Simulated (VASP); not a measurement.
# GeBr2 (P4_2/mnm) in VASP: further runs

Runs on GeBr2. Level: PBEsol+D3(BJ). Tasks: single point.

All numbers are computed with VASP 6.6.1; they aren't measurements. Logs are shortened: lines on timing, memory, paths and dates and some standing lists are left out, and cuts for length are marked.

### 1 The cell of the first run

It takes space group P4_2/mnm (No. 136, tetragonal). The conventional cell has a = 6.686 Å, b = 6.686 Å, c = 3.888 Å, α = 90.00°, β = 90.00°, γ = 90.00°. Within 3.6 Å of Ge (site symmetry mmm) lie 6 Br at 2.73 to 2.81 Å. Within 3.6 Å of Br (site symmetry m2m) lie 3 Ge at 2.73 to 2.81 Å.

### 2 Single point, PBEsol+D3(BJ)

Contents of INCAR:

```
PREC = Accurate
ENCUT = 520
EDIFF = 1E-7
ISMEAR = -1
SIGMA = 0.02
LREAL = False
LASPH = True
NELM = 80
ALGO = Normal
ISIF = 2
LWAVE = False
LCHARG = False
GGA = PS
IVDW = 12
NBANDS = 37
```

Contents of KPOINTS:

```
regular mesh
0
Gamma
  4 4 6
```

Contents of POSCAR:

```
GeBr2
1.0
    6.6857388000      0.0000000000      0.0000000000
    0.0000000000      6.6857388000      0.0000000000
    0.0000000000      0.0000000000      3.8882726700
Ge Br
2 4
Direct
    0.0000000000      0.0000000000      0.0000000000
    0.5000000000      0.5000000000      0.5000000000
    0.2976057000      0.2976057000      0.0000000000
    0.7023943000      0.7023943000      0.0000000000
    0.2023943000      0.7976057000      0.5000000000
    0.7976057000      0.2023943000      0.5000000000
```

Potentials or basis: VASP PAW PBE potentials, release 64 (Ge_d, Br).

Started as:

```console
$ cat potpaw_PBE.64/Ge_d/POTCAR potpaw_PBE.64/Br/POTCAR > POTCAR
$ mpirun -np 1 vasp_std > vasp.out
```

OUTCAR:

```text
PREC = Accurate
   ENCUT = 520
   EDIFF = 1E-7
   ISMEAR = -1
   LREAL = False
   LASPH = True
   NELM = 80
   ISIF = 2
   GGA = PS
   IVDW = 12
 IVDW          = 12

 ion  position               nearest neighbor table
   1  0.000  0.000  0.000-   5 2.73   6 2.73   5 2.73   6 2.73   3 2.81   4 2.81
   2  0.500  0.500  0.500-   3 2.73   4 2.73   3 2.73   4 2.73   5 2.81   6 2.81
   3  0.298  0.298  0.000-   2 2.73   2 2.73   1 2.81
   4  0.702  0.702  0.000-   2 2.73   2 2.73   1 2.81
   5  0.202  0.798  0.500-   1 2.73   1 2.73   2 2.81
   6  0.798  0.202  0.500-   1 2.73   1 2.73   2 2.81

  LATTYP: Found a simple tetragonal cell.
 ALAT       =     6.6857388000
 C/A-ratio  =     0.5815771131

  Lattice vectors:

 A1 = (   6.6857388000,   0.0000000000,   0.0000000000)
 A2 = (   0.0000000000,   6.6857388000,   0.0000000000)
 A3 = (   0.0000000000,   0.0000000000,   3.8882726700)

Analysis of symmetry for initial positions (statically):
=====================================================================
 Subroutine PRICEL returns:
 Original cell was already a primitive cell.

 Routine SETGRP: Setting up the symmetry group for a
 simple tetragonal supercell.

 Subroutine GETGRP returns: Found 16 space group operations
 (whereof  8 operations were pure point group operations)
 out of a pool of 16 trial point group operations.

The static configuration has the point symmetry D_2h.
 The point group associated with its full space group is D_4h.

Analysis of symmetry for dynamics (positions and initial velocities):
=====================================================================
 Subroutine PRICEL returns:
 Original cell was already a primitive cell.

 Routine SETGRP: Setting up the symmetry group for a
 simple tetragonal supercell.

 Subroutine GETGRP returns: Found 16 space group operations
 (whereof  8 operations were pure point group operations)
 out of a pool of 16 trial point group operations.

The dynamic configuration has the point symmetry D_2h.
 The point group associated with its full space group is D_4h.

 Subroutine INISYM returns: Found 16 space group operations
 (whereof  8 operations are pure point group operations),
 and found     1 'primitive' translations

----------------------------------------------------------------------------------------

                                     Primitive cell

  volume of cell :     173.8023

  direct lattice vectors                    reciprocal lattice vectors
     6.685738800  0.000000000  0.000000000     0.149572101  0.000000000  0.000000000
     0.000000000  6.685738800  0.000000000     0.000000000  0.149572101  0.000000000
     0.000000000  0.000000000  3.888272670     0.000000000  0.000000000  0.257183610

  length of vectors
     6.685738800  6.685738800  3.888272670     0.149572101  0.149572101  0.257183610

  position of ions in fractional coordinates (direct lattice)
     0.000000000  0.000000000  0.000000000
     0.500000000  0.500000000  0.500000000
     0.297605700  0.297605700  0.000000000
     0.702394300  0.702394300  0.000000000
     0.202394300  0.797605700  0.500000000
     0.797605700  0.202394300  0.500000000

  ion indices of the primitive-cell ions
   primitive index   ion index
                 1           1
                 2           2
                 3           3
                 4           4
                 5           5
                 6           6

----------------------------------------------------------------------------------------

 KPOINTS: regular mesh

Automatic generation of k-mesh.
 Grid dimensions read from file:
 generate k-points for:    4    4    6

 Generating k-lattice:

  Cartesian coordinates                     Fractional coordinates (reciprocal lattice)
     0.037393025  0.000000000  0.000000000     0.250000000  0.000000000  0.000000000
     0.000000000  0.037393025  0.000000000     0.000000000  0.250000000  0.000000000
     0.000000000  0.000000000  0.042863935     0.000000000  0.000000000  0.166666667

  Length of vectors
     0.037393025  0.037393025  0.042863935

  Shift w.r.t. Gamma in fractional coordinates (k-lattice)
     0.000000000  0.000000000  0.000000000

 Subroutine IBZKPT returns following result:
 ===========================================

 Found     24 irreducible k-points:

 Following reciprocal coordinates:
            Coordinates               Weight
  0.000000  0.000000  0.000000      1.000000
  0.250000  0.000000  0.000000      4.000000
  0.500000  0.000000  0.000000      2.000000
  0.250000  0.250000  0.000000      4.000000
  0.500000  0.250000  0.000000      4.000000
  0.500000  0.500000  0.000000      1.000000
[... 16 lines left out ...]
  0.500000  0.250000  0.500000      4.000000
  0.500000  0.500000  0.500000      1.000000
   k-points           NKPTS =     24   k-points in BZ     NKDIM =     24   number of bands    NBANDS=     37
   number of dos      NEDOS =    301   number of ions     NIONS =      6
   total plane-waves  NPLWV =  75000
   dimension x,y,z NGX =    50 NGY =   50 NGZ =   30
   dimension x,y,z NGXF=   100 NGYF=  100 NGZF=   60
   ions per type =               2   4
   NGX,Y,Z   is equivalent  to a cutoff of  12.43, 12.43, 12.83 a.u.
   NGXF,Y,Z  is equivalent  to a cutoff of  24.87, 24.87, 25.65 a.u.
 SYSTEM =  unknown system
   PREC   = accura    normal or accurate (medium, high low for compatibility)
   ISTART =      0    job   : 0-new  1-cont  2-samecut
   ICHARG =      2    charge: 1-file 2-atom 10-const
   ISPIN  =      1    spin polarized calculation?
   LNONCOLLINEAR =      F non collinear calculations
   LSORBIT =      F    spin-orbit coupling
   LASPH  =      T    aspherical Exc in radial PAW
   ENCUT  =  520.0 eV  38.22 Ry    6.18 a.u.  12.43 12.43  7.23*2*pi/ulx,y,z
   NELM   =     80;   NELMIN=  2; NELMDL= -5     # of ELM steps
   EDIFF  = 0.1E-06   stopping-criterion for ELM
   LREAL  =      F    real-space projection
   EDIFFG = 0.1E-05   stopping-criterion for IOM
   NSW    =      0    number of steps for IOM
   IBRION =     -1    ionic relax: 0-MD 1-quasi-New 2-CG
   NFREE  =      0    steps in history (QN), initial steepest desc. (CG)
   ISIF   =      2    stress and relaxation
   ISYM   =      2    0-nonsym 1-usesym 2-fastsym
   POTIM  = 0.5000    time-step for ionic-motion
   TEBEG  =    0.0;   TEEND  =   0.0 temperature during run
   PSTRESS=    0.0 pullay stress
   NELECT =      56.0000    total number of electrons
   NUPDOWN=      -1.0000    fix difference up-down
   EMIN   =  10.00;   EMAX   =-10.00  energy-range for DOS
   EFERMI =   0.00;   METHOD = LEGACY
   ISMEAR =    -1;   SIGMA  =   0.02  broadening in eV -4-tet -1-fermi 0-gaus
   EFERMI_NEDOS =   21; number of points for ismear=-14 and -15
   IALGO  =     38    algorithm
   IMIX   =      4    mixing-type and parameters
     AMIX     =   0.40;   BMIX     =  1.00
     AMIX_MAG =   1.60;   BMIX_MAG =  1.00
  volume/ion in A,a.u.               =      28.97       195.48
  Fermi-wavevector in a.u.,A,eV,Ry     =   1.122326  2.120888 17.138109  1.259616
  Thomas-Fermi vector in A             =   2.258985
   LORBIT       =      0    0 simple, 1 ext, 2 COOP (PROOUT), +10 PAW based schemes
   GGA     = PS    functional components
   LHFCALC =     F    Hartree Fock is set to
   AEXX    =    0.0000 exact exchange contribution
   IVDW    =    12    specifies the selected vdW correction
   LEPSILON=     F    determine dielectric tensor
   LRPA    =     F    only Hartree local field effects (RPA)
 non-spin polarized calculation
  energy-cutoff  :      520.00
  volume of cell :      173.80
 maximum number of plane-waves:      4718
 NGX is ok and might be reduce to    50
   NGX = 25   NGY = 25   NGZ = 15

 number of electron      55.9999997 magnetization

 Free energy of the ion-electron system (eV)
  ---------------------------------------------------
  ext. energy  EPLUGINS =         0.00000000
  ---------------------------------------------------
  free energy    TOTEN  =       -20.36168357 eV

  energy without entropy =      -20.36168357  energy(sigma->0) =      -20.36168357

 E-fermi :   2.4337     XC(G=0):  -8.7770

 val. band max:        2.0024090071   @ k =   0.0000   0.0000   0.1667
 cond. band min:       2.8981370961   @ k =   0.5000   0.0000   0.5000
 fundamental gap:      0.8957280890
 Fermi energy:         2.4337462901

 k-point     1 :       0.0000    0.0000    0.0000
  band No.  band energies     occupation
      1     -22.8750      2.00000
      2     -22.8717      2.00000
      3     -22.8599      2.00000
      4     -22.8599      2.00000
      5     -22.8586      2.00000
      6     -22.8583      2.00000
[... 29 lines left out ...]
     36       7.9684      0.00000
     37       9.4421      0.00000

 k-point     2 :       0.2500    0.0000    0.0000
  band No.  band energies     occupation
      1     -22.8745      2.00000
      2     -22.8722      2.00000
      3     -22.8599      2.00000
      4     -22.8599      2.00000
      5     -22.8586      2.00000
      6     -22.8583      2.00000
[... 29 lines left out ...]
     36       8.2289      0.00000
     37       9.1436      0.00000

 k-point     3 :       0.5000    0.0000    0.0000
  band No.  band energies     occupation
      1     -22.8733      2.00000
      2     -22.8733      2.00000
      3     -22.8599      2.00000
      4     -22.8599      2.00000
      5     -22.8584      2.00000
      6     -22.8584      2.00000
[... 29 lines left out ...]
     36       8.2365      0.00000
     37       9.0246      0.00000
[... 761 lines left out ...]
 k-point    23 :       0.5000    0.2500    0.5000
  band No.  band energies     occupation
      1     -22.8698      2.00000
      2     -22.8698      2.00000
      3     -22.8665      2.00000
      4     -22.8665      2.00000
      5     -22.8592      2.00000
      6     -22.8592      2.00000
[... 29 lines left out ...]
     36       8.1646      0.00000
     37       9.0167      0.00000

 k-point    24 :       0.5000    0.5000    0.5000
  band No.  band energies     occupation
      1     -22.8694      2.00000
      2     -22.8694      2.00000
      3     -22.8669      2.00000
      4     -22.8669      2.00000
      5     -22.8592      2.00000
      6     -22.8592      2.00000
[... 29 lines left out ...]
     36       8.4748      0.00000
     37       8.5671      0.00000

------------------------ aborting loop because EDIFF is reached ----------------------------------------

 Edisp (eV)   -1.26448

 E8    (eV) :    -0.7991

  FORCE on cell =-STRESS in cart. coord.  units (eV):
  Direction    XX          YY          ZZ          XY          YZ          ZX
  --------------------------------------------------------------------------------------
  -------------------------------------------------------------------------------------
  Total      -0.91257    -0.91257     0.91399     0.00000     0.00000     0.00000
  in kB      -8.41243    -8.41243     8.42551     0.00000     0.00000     0.00000
  external pressure =       -2.80 kB  Pullay stress =        0.00 kB

 VOLUME and BASIS-vectors are now :
 -----------------------------------------------------------------------------
  energy-cutoff  :      520.00
  volume of cell :      173.80
      direct lattice vectors                 reciprocal lattice vectors
     6.685738800  0.000000000  0.000000000     0.149572101  0.000000000  0.000000000
     0.000000000  6.685738800  0.000000000     0.000000000  0.149572101  0.000000000
     0.000000000  0.000000000  3.888272670     0.000000000  0.000000000  0.257183610

 POSITION                                       TOTAL-FORCE (eV/Angst)
 -----------------------------------------------------------------------------------
      0.00000      0.00000      0.00000         0.000000      0.000000     -0.000000
      3.34287      3.34287      1.94414         0.000000      0.000000     -0.000000
      1.98971      1.98971      0.00000        -0.147550     -0.147550     -0.000000
      4.69602      4.69602      0.00000         0.147550      0.147550      0.000000
      1.35316      5.33258      1.94414         0.147550     -0.147550     -0.000000
      5.33258      1.35316      1.94414        -0.147550      0.147550      0.000000
 -----------------------------------------------------------------------------------
    total drift:                                0.000000     -0.000000      0.000000

  FREE ENERGIE OF THE ION-ELECTRON SYSTEM (eV)
  ---------------------------------------------------
  free  energy   TOTEN  =       -21.6261634123 eV

  energy  without entropy=      -21.6261634123  energy(sigma->0) =      -21.62616341
```

Wall time 3.8 min (1 thread of Intel Xeon 8259CL, shared host); peak memory 0.34 GiB.

What came out:

| Item | Value |
| --- | --- |
| Free energy | -21.6262 eV |
| Pressure | -0.3 GPa |
| Largest force | 0.209 eV/Å |
| Band gap on the k mesh | 0.90 eV (least direct gap 1.67 eV) |
| Dispersion energy per atom | -0.211 eV |

Forces on the atoms (eV/Å):
```
Ge   0.000  0.000  0.000
Ge   0.000  0.000  0.000
Br  -0.148 -0.148  0.000
Br   0.148  0.148  0.000
Br   0.148 -0.148  0.000
Br  -0.148  0.148  0.000
```

Caveat: the PAW data sets were made with another functional, which shifts forces and pressure a little. A k mesh can miss the band edges.

### 3 Single point, PBEsol+D3(BJ)

This run uses another cell than the first one, of 29.48 Å³/atom.

INCAR is that of step 2.

KPOINTS is that of step 2.

POSCAR, as its differences from that of step 2:

```diff
@@ -4,3 +4,3 @@
     0.0000000000      6.6857388000      0.0000000000
-    0.0000000000      0.0000000000      3.8882726700
+    0.0000000000      0.0000000000      3.9564879800
 Ge Br
```

Potentials or basis: VASP PAW PBE potentials, release 64 (Ge_d, Br).

Started as:

```console
$ cat potpaw_PBE.64/Ge_d/POTCAR potpaw_PBE.64/Br/POTCAR > POTCAR
$ mpirun -np 1 vasp_std > vasp.out
```

It took 3.7 min on 1 thread of Intel Xeon 8259CL, shared host; peak memory 0.34 GiB.

It converged, with:

```yaml
Free_energy: -21.6317 eV
Pressure: -1.0 GPa
Largest_force: 0.115 eV/Å
Band_gap_on_the_k_mesh: 1.05 eV (least direct gap 1.73 eV)
Dispersion_energy_per_atom: -0.207 eV
```

Forces on the atoms (eV/Å):
```
Ge   0.000  0.000  0.000
Ge   0.000  0.000  0.000
Br  -0.082 -0.082  0.000
Br   0.082  0.082  0.000
Br   0.082 -0.082  0.000
Br  -0.082  0.082  0.000
```

Stress tensor (GPa, compression positive):
```
-1.34  0.00  0.00
 0.00 -1.34  0.00
 0.00  0.00 -0.29
```

Levels at points of the mesh, in eV from the valence-band top:
```
           k point  band 24  band 25  band 26  band 27  band 28  band 29  band 30  band 31  band 32  band 33
(0.00, 0.00, 0.00)    -2.15    -1.76    -1.76    -1.28    -0.29     1.44     1.44     2.35     4.07     4.07
(0.50, 0.00, 0.00)    -2.03    -1.96    -1.96    -1.37    -1.37     2.39     2.39     3.00     3.00     3.21
(0.50, 0.50, 0.00)    -2.24    -2.18    -2.18    -1.21    -1.21     2.31     2.31     3.38     3.38     3.58
(0.00, 0.00, 0.50)    -2.35    -2.27    -2.27    -1.22    -1.22     3.21     3.21     3.69     3.69     4.01
(0.50, 0.00, 0.50)    -2.19    -2.02    -2.02    -0.92    -0.92     1.05     1.05     3.86     3.86     5.68
(0.50, 0.50, 0.50)    -2.01    -1.98    -1.98    -1.71    -1.71     3.06     3.06     3.32     3.32     4.03
```

Caveat: the PAW data sets were made with another functional, which shifts forces and pressure a little. A k mesh can miss the band edges.

### 4 Single point, PBEsol+D3(BJ)

This run uses another cell than the first one, of 29.98 Å³/atom.

Contents of INCAR:

```
PREC = Accurate
ENCUT = 520
EDIFF = 1E-6
ISMEAR = -1
SIGMA = 0.02
LREAL = F
LASPH = T
NELM = 100
ALGO = Normal
ISIF = 2
LWAVE = F
LCHARG = F
GGA = PS
IVDW = 12
NBANDS = 37
```

Contents of KPOINTS:

```
Automatic mesh
0
Gamma
  4 4 6
```

POSCAR, as its differences from that of step 3:

```diff
@@ -4,3 +4,3 @@
     0.0000000000      6.6857388000      0.0000000000
-    0.0000000000      0.0000000000      3.9564879800
+    0.0000000000      0.0000000000      4.0247032900
 Ge Br
```

Started as:

```console
$ cat potpaw_PBE.64/Ge_d/POTCAR potpaw_PBE.64/Br/POTCAR > POTCAR
$ mpirun -np 1 vasp_std > vasp.out
```

Run time: 3.1 min. Hardware: 1 thread of Intel Xeon 8259CL, shared host; peak memory 0.34 GiB.

It converged, with:

* Free energy: -21.6169 eV
* Pressure: -1.6 GPa
* Largest force: 0.034 eV/Å
* Band gap on the k mesh: 1.19 eV (least direct gap 1.79 eV)
* Dispersion energy per atom: -0.204 eV

Forces in eV/Å, atoms in the order of the input:
```
Ge   0.000  0.000  0.000
Ge   0.000  0.000  0.000
Br  -0.024 -0.024  0.000
Br   0.024  0.024  0.000
Br   0.024 -0.024  0.000
Br  -0.024  0.024  0.000
```

Stress tensor (GPa, compression positive):
```
-1.76  0.00  0.00
 0.00 -1.76  0.00
 0.00  0.00 -1.27
```

Levels at points of the mesh, in eV from the valence-band top:
| k point | band 25 | band 26 | band 27 | band 28 | band 29 | band 30 | band 31 | band 32 |
| --- | --- | --- | --- | --- | --- | --- | --- | --- |
| (0.00, 0.00, 0.00) | -1.60 | -1.60 | -1.14 | -0.28 | 1.51 | 1.51 | 2.36 | 4.16 |
| (0.50, 0.00, 0.00) | -1.78 | -1.78 | -1.28 | -1.28 | 2.39 | 2.39 | 3.11 | 3.11 |
| (0.50, 0.50, 0.00) | -2.06 | -2.06 | -1.16 | -1.16 | 2.36 | 2.36 | 3.40 | 3.40 |
| (0.00, 0.00, 0.50) | -2.11 | -2.11 | -1.08 | -1.08 | 3.36 | 3.36 | 3.76 | 3.76 |
| (0.50, 0.00, 0.50) | -1.86 | -1.86 | -0.79 | -0.79 | 1.19 | 1.19 | 3.93 | 3.93 |
| (0.50, 0.50, 0.50) | -1.82 | -1.82 | -1.57 | -1.57 | 3.20 | 3.20 | 3.42 | 3.42 |

Caveat: the PAW data sets were made with another functional, which shifts forces and pressure a little. A k mesh can miss the band edges.

### 5 Summary

| cell | gap on the mesh (eV) | pressure (GPa) | largest force (eV/Å) |
| --- | --- | --- | --- |
| a = 6.686, b = 6.686, c = 3.888 Å, 6 atoms | 0.90 | -0.3 | 0.21 |
| a = 6.686, b = 6.686, c = 3.956 Å, 6 atoms | 1.05 | -1.0 | 0.12 |
| a = 6.686, b = 6.686, c = 4.025 Å, 6 atoms | 1.19 | -1.6 | 0.03 |

Alike in all rows: task single point; level PBEsol+D3(BJ); potentials or basis VASP PAW PBE potentials, release 64 (Ge_d, Br); no spin polarisation; k mesh 4 × 4 × 6; cutoff (eV) 520; smearing fermi-dirac 0.02 eV.

Caveats: the PAW data sets were made with another functional, which shifts forces and pressure a little.

Absolute energies hang on the potentials; compare differences alone.
